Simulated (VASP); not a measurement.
# LuBi2BrO4 (P4/mmm) in VASP: single point with PBEsol

Aim: the single point of LuBi2BrO4 with PBEsol.

Everything below comes from runs of VASP 6.6.1. Logs are shortened: lines on timing, memory, paths and dates and some standing lists are left out, and cuts for length are marked.

## Step 1: The structure

Symmetry: P4/mmm, No. 123, tetragonal system. Conventional cell: a = 3.841 Å, b = 3.841 Å, c = 9.120 Å, α = 90.00°, β = 90.00°, γ = 90.00°. Lu (site symmetry 4/mmm) is surrounded by 8 O at 2.34 Å. Around Bi (site symmetry 4mm) lie 4 O at 2.23 Å. Br (site symmetry 4/mmm) has 8 Bi at 3.43 Å and 8 O at 3.76 Å and 4 Br at 3.84 Å as nearest neighbours. O (site symmetry 2mm) has 2 Bi at 2.23 Å and 2 Lu at 2.34 Å as nearest neighbours.

## Step 2: Single point, PBEsol

Contents of INCAR:

```
SYSTEM = LuBi2BrO4
  PREC = Accurate
  ENCUT = 520
  EDIFF = 1E-6
  ISMEAR = 0
  SIGMA = 0.01
  LREAL = .False.
  LASPH = .True.
  NELM = 80
  ALGO = Normal
  ISIF = 2
  LWAVE = .False.
  LCHARG = .False.
  GGA = PS
  NBANDS = 53
```

Contents of KPOINTS:

```
Automatic mesh
0
Gamma
  4 4 2
  0 0 0
```

Contents of POSCAR:

```
LuBi2BrO4
1.0
    3.8408000000      0.0000000000      0.0000000000
    0.0000000000      3.8408000000      0.0000000000
    0.0000000000      0.0000000000      9.1200000000
Lu Bi Br O
1 2 1 4
Direct
    0.0000000000      0.0000000000      0.0000000000
    0.5000000000      0.5000000000      0.7293000000
    0.5000000000      0.5000000000      0.2707000000
    0.0000000000      0.0000000000      0.5000000000
    0.5000000000      0.0000000000      0.8540000000
    0.0000000000      0.5000000000      0.8540000000
    0.5000000000      0.0000000000      0.1460000000
    0.0000000000      0.5000000000      0.1460000000
```

Potentials or basis: VASP PAW PBE potentials, release 64 (Lu, Bi_d, Br, O).

On the command line:

```bash
$ cat potpaw_PBE.64/Lu/POTCAR potpaw_PBE.64/Bi_d/POTCAR potpaw_PBE.64/Br/POTCAR potpaw_PBE.64/O/POTCAR > POTCAR
$ mpirun -np 1 vasp_std > vasp.out
```

OUTCAR:

```text
SYSTEM = LuBi2BrO4
   PREC = Accurate
   ENCUT = 520
   EDIFF = 1E-6
   ISMEAR = 0
   LREAL = .False.
   LASPH = .True.
   NELM = 80
   ISIF = 2
   GGA = PS

 ion  position               nearest neighbor table
   1  0.000  0.000  0.000-   5 2.34   6 2.34   7 2.34   8 2.34   6 2.34   8 2.34   5 2.34   7 2.34
                             2 3.67   3 3.67   2 3.67   3 3.67   2 3.67   3 3.67   2 3.67   3 3.67
   2  0.500  0.500  0.729-   5 2.23   6 2.23   5 2.23   6 2.23   1 3.67   1 3.67   1 3.67   1 3.67

   3  0.500  0.500  0.271-   7 2.23   8 2.23   7 2.23   8 2.23   1 3.67   1 3.67   1 3.67   1 3.67

   4  0.000  0.000  0.500-
   5  0.500  0.000  0.854-   2 2.23   2 2.23   1 2.34   1 2.34
   6  0.000  0.500  0.854-   2 2.23   2 2.23   1 2.34   1 2.34
   7  0.500  0.000  0.146-   3 2.23   3 2.23   1 2.34   1 2.34
   8  0.000  0.500  0.146-   3 2.23   3 2.23   1 2.34   1 2.34

  LATTYP: Found a simple tetragonal cell.
 ALAT       =     3.8408000000
 C/A-ratio  =     2.3745053114

  Lattice vectors:

 A1 = (   3.8408000000,   0.0000000000,   0.0000000000)
 A2 = (   0.0000000000,   3.8408000000,   0.0000000000)
 A3 = (   0.0000000000,   0.0000000000,   9.1200000000)

Analysis of symmetry for initial positions (statically):
=====================================================================
 Subroutine PRICEL returns:
 Original cell was already a primitive cell.

 Routine SETGRP: Setting up the symmetry group for a
 simple tetragonal supercell.

 Subroutine GETGRP returns: Found 16 space group operations
 (whereof 16 operations were pure point group operations)
 out of a pool of 16 trial point group operations.

The static configuration has the point symmetry D_4h.

Analysis of symmetry for dynamics (positions and initial velocities):
=====================================================================
 Subroutine PRICEL returns:
 Original cell was already a primitive cell.

 Routine SETGRP: Setting up the symmetry group for a
 simple tetragonal supercell.

 Subroutine GETGRP returns: Found 16 space group operations
 (whereof 16 operations were pure point group operations)
 out of a pool of 16 trial point group operations.

The dynamic configuration has the point symmetry D_4h.

 Subroutine INISYM returns: Found 16 space group operations
 (whereof 16 operations are pure point group operations),
 and found     1 'primitive' translations

----------------------------------------------------------------------------------------

[... 99 lines left out ...]
   POTIM  = 0.5000    time-step for ionic-motion
   TEBEG  =    0.0;   TEEND  =   0.0 temperature during run
   PSTRESS=    0.0 pullay stress
   NELECT =      86.0000    total number of electrons
   NUPDOWN=      -1.0000    fix difference up-down
   EMIN   =  10.00;   EMAX   =-10.00  energy-range for DOS
   EFERMI =   0.00;   METHOD = LEGACY
   ISMEAR =     0;   SIGMA  =   0.01  broadening in eV -4-tet -1-fermi 0-gaus
   EFERMI_NEDOS =   21; number of points for ismear=-14 and -15
   IALGO  =     38    algorithm
   IMIX   =      4    mixing-type and parameters
     AMIX     =   0.40;   BMIX     =  1.00
     AMIX_MAG =   1.60;   BMIX_MAG =  1.00
  volume/ion in A,a.u.               =      16.82       113.49
  Fermi-wavevector in a.u.,A,eV,Ry     =   1.410246  2.664979 27.059186  1.988794
  Thomas-Fermi vector in A             =   2.532219
   LORBIT       =      0    0 simple, 1 ext, 2 COOP (PROOUT), +10 PAW based schemes
   GGA     = PS    functional components
   LHFCALC =     F    Hartree Fock is set to
   AEXX    =    0.0000 exact exchange contribution
   IVDW    =     0    specifies the selected vdW correction
   LEPSILON=     F    determine dielectric tensor
   LRPA    =     F    only Hartree local field effects (RPA)
 non-spin polarized calculation
 Gauss-broadening in eV      SIGMA  =   0.01
  energy-cutoff  :      520.00
  volume of cell :      134.54
 maximum number of plane-waves:      3664
 NGX is ok and might be reduce to    30
   NGX = 15   NGY = 15   NGZ = 33

 number of electron      86.0000018 magnetization

 Free energy of the ion-electron system (eV)
  ---------------------------------------------------
  ext. energy  EPLUGINS =         0.00000000
  ---------------------------------------------------
  free energy    TOTEN  =       -52.34582384 eV

  energy without entropy =      -52.34582384  energy(sigma->0) =      -52.34582384

 E-fermi :   4.5323     XC(G=0): -10.8599

 val. band max:        4.4142517157   @ k =   0.5000   0.5000   0.0000
 cond. band min:       5.6179271387   @ k =   0.0000   0.0000   0.0000
 fundamental gap:      1.2036754230
 Fermi energy:         4.5322782367

 k-point     1 :       0.0000    0.0000    0.0000
  band No.  band energies     occupation
      1     -49.2795      2.00000
      2     -20.1972      2.00000
      3     -20.0136      2.00000
      4     -20.0136      2.00000
      5     -17.8185      2.00000
      6     -17.8132      2.00000
[... 661 lines left out ...]
     52      11.8441      0.00000
     53      12.9740      0.00000

------------------------ aborting loop because EDIFF is reached ----------------------------------------

  FORCE on cell =-STRESS in cart. coord.  units (eV):
  Direction    XX          YY          ZZ          XY          YZ          ZX
  --------------------------------------------------------------------------------------
  -------------------------------------------------------------------------------------
  Total       -0.3527048     -0.3527048     -0.3303461      0.0000000      0.0000000      0.0000000
  in kB       -4.2003332     -4.2003332     -3.9340656      0.0000000      0.0000000      0.0000000
  external PRESSURE =      -4.1115773 kB  Pullay stress =       0.0000000 kB

 VOLUME and BASIS-vectors are now :
 -----------------------------------------------------------------------------
  energy-cutoff  :      520.00
  volume of cell :      134.54
      direct lattice vectors                 reciprocal lattice vectors
     3.840800000  0.000000000  0.000000000     0.260362424  0.000000000  0.000000000
     0.000000000  3.840800000  0.000000000     0.000000000  0.260362424  0.000000000
     0.000000000  0.000000000  9.120000000     0.000000000  0.000000000  0.109649123

 POSITION                                       TOTAL-FORCE (eV/Angst)
 -----------------------------------------------------------------------------------
      0.00000      0.00000      0.00000        -0.000000     -0.000000      0.000000
      1.92040      1.92040      6.65122         0.000000     -0.000000      0.122544
      1.92040      1.92040      2.46878        -0.000000     -0.000000     -0.122544
      0.00000      0.00000      4.56000        -0.000000     -0.000000      0.000000
      1.92040      0.00000      7.78848        -0.000000      0.000000     -0.118976
      0.00000      1.92040      7.78848        -0.000000     -0.000000     -0.118976
      1.92040      0.00000      1.33152        -0.000000      0.000000      0.118976
      0.00000      1.92040      1.33152         0.000000     -0.000000      0.118976
 -----------------------------------------------------------------------------------
    total drift:                                0.000000      0.000000     -0.000000

  FREE ENERGIE OF THE ION-ELECTRON SYSTEM (eV)
  ---------------------------------------------------
  free  energy   TOTEN  =       -52.3458238355 eV

  energy  without entropy=      -52.3458238355  energy(sigma->0) =      -52.34582384
```

It took 70 s on 1 thread of AMD EPYC 9R45 (Zen 5), shared host; peak memory 0.26 GiB.

Results:

```
Free energy            : -52.3458 eV
Pressure               : -0.4 GPa
Largest force          : 0.123 eV/Å
Band gap on the k mesh : 1.20 eV, indirect (least direct gap 1.54 eV)
```

Forces in eV/Å, atoms in the order of the input:
```
Lu   0.000  0.000  0.000
Bi   0.000  0.000  0.123
Bi   0.000  0.000 -0.123
Br   0.000  0.000  0.000
O    0.000  0.000 -0.119
O    0.000  0.000 -0.119
O    0.000  0.000  0.119
O    0.000  0.000  0.119
```

Levels at points of the mesh, in eV from the valence-band top:
| k point | band 40 | band 41 | band 42 | band 43 | band 44 | band 45 | band 46 | band 47 |
| --- | --- | --- | --- | --- | --- | --- | --- | --- |
| (0.00, 0.00, 0.00) | -0.79 | -0.79 | -0.75 | -0.33 | 1.20 | 3.71 | 5.13 | 5.13 |
| (0.50, 0.00, 0.00) | -1.16 | -1.09 | -0.63 | -0.42 | 2.74 | 4.86 | 4.90 | 5.12 |
| (0.50, 0.50, 0.00) | -1.09 | -1.00 | -0.83 | 0.00 | 3.40 | 3.40 | 3.65 | 4.82 |
| (0.00, 0.00, 0.50) | -0.79 | -0.79 | -0.75 | -0.64 | 1.71 | 3.12 | 5.16 | 5.16 |
| (0.50, 0.00, 0.50) | -1.42 | -1.21 | -1.12 | -0.08 | 3.55 | 4.59 | 4.95 | 5.15 |
| (0.50, 0.50, 0.50) | -1.09 | -1.00 | -0.83 | 0.00 | 3.14 | 3.14 | 4.74 | 4.97 |

Caveat: the PAW data sets were made with another functional, which shifts forces and pressure a little; spin-orbit coupling is left out, which as a rule narrows the gap of such compounds by several tenths of an eV.
